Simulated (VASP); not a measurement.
A run of VASP 6.6.1:

The input INCAR:

```
ALGO = Normal
EDIFF = 1E-7
ENCUT = 520
GGA = PE
ISIF = 2
ISMEAR = 0
ISPIN = 2
LASPH = True
LCHARG = True
LELF = True
LMAXMIX = 4
LORBIT = 11
LREAL = False
LVHAR = True
LWAVE = False
MAGMOM = 0 0 1 1 1 1
NBANDS = 53
NELM = 150
PREC = Accurate
SIGMA = 0.1
```

The input KPOINTS:

```
k-points
0
Gamma
  4 4 4
```

POSCAR

```
BaRh2
1.0
    0.0000000000      3.9574050000      3.9574050000
    3.9574050000      0.0000000000      3.9574050000
    3.9574050000      3.9574050000      0.0000000000
Ba Rh
2 4
Direct
    0.5000000000      0.5000000000      0.5000000000
    0.7500000000      0.7500000000      0.7500000000
    0.1250000000      0.1250000000      0.6250000000
    0.1250000000      0.6250000000      0.1250000000
    0.1250000000      0.1250000000      0.1250000000
    0.6250000000      0.1250000000      0.1250000000
```

Potentials or basis: VASP PAW PBE potentials, release 64 (Ba_sv, Rh_pv).

Launch:

```bash
$ cat potpaw_PBE.64/Ba_sv/POTCAR potpaw_PBE.64/Rh_pv/POTCAR > POTCAR
$ mpirun -np 1 vasp_std > vasp.out
```

Hardware: 1 thread of Intel(R) Xeon(R) Platinum 8488C (Sapphire Rapids), with other jobs on the host.

Problem. How long does it take, and how much memory?

Solution. Wall time 2.5 min on 1 thread of Intel(R) Xeon(R) Platinum 8488C (Sapphire Rapids), with other jobs on the host, peak memory 0.34 GiB. Counts: scf iterations 15, k points 8.
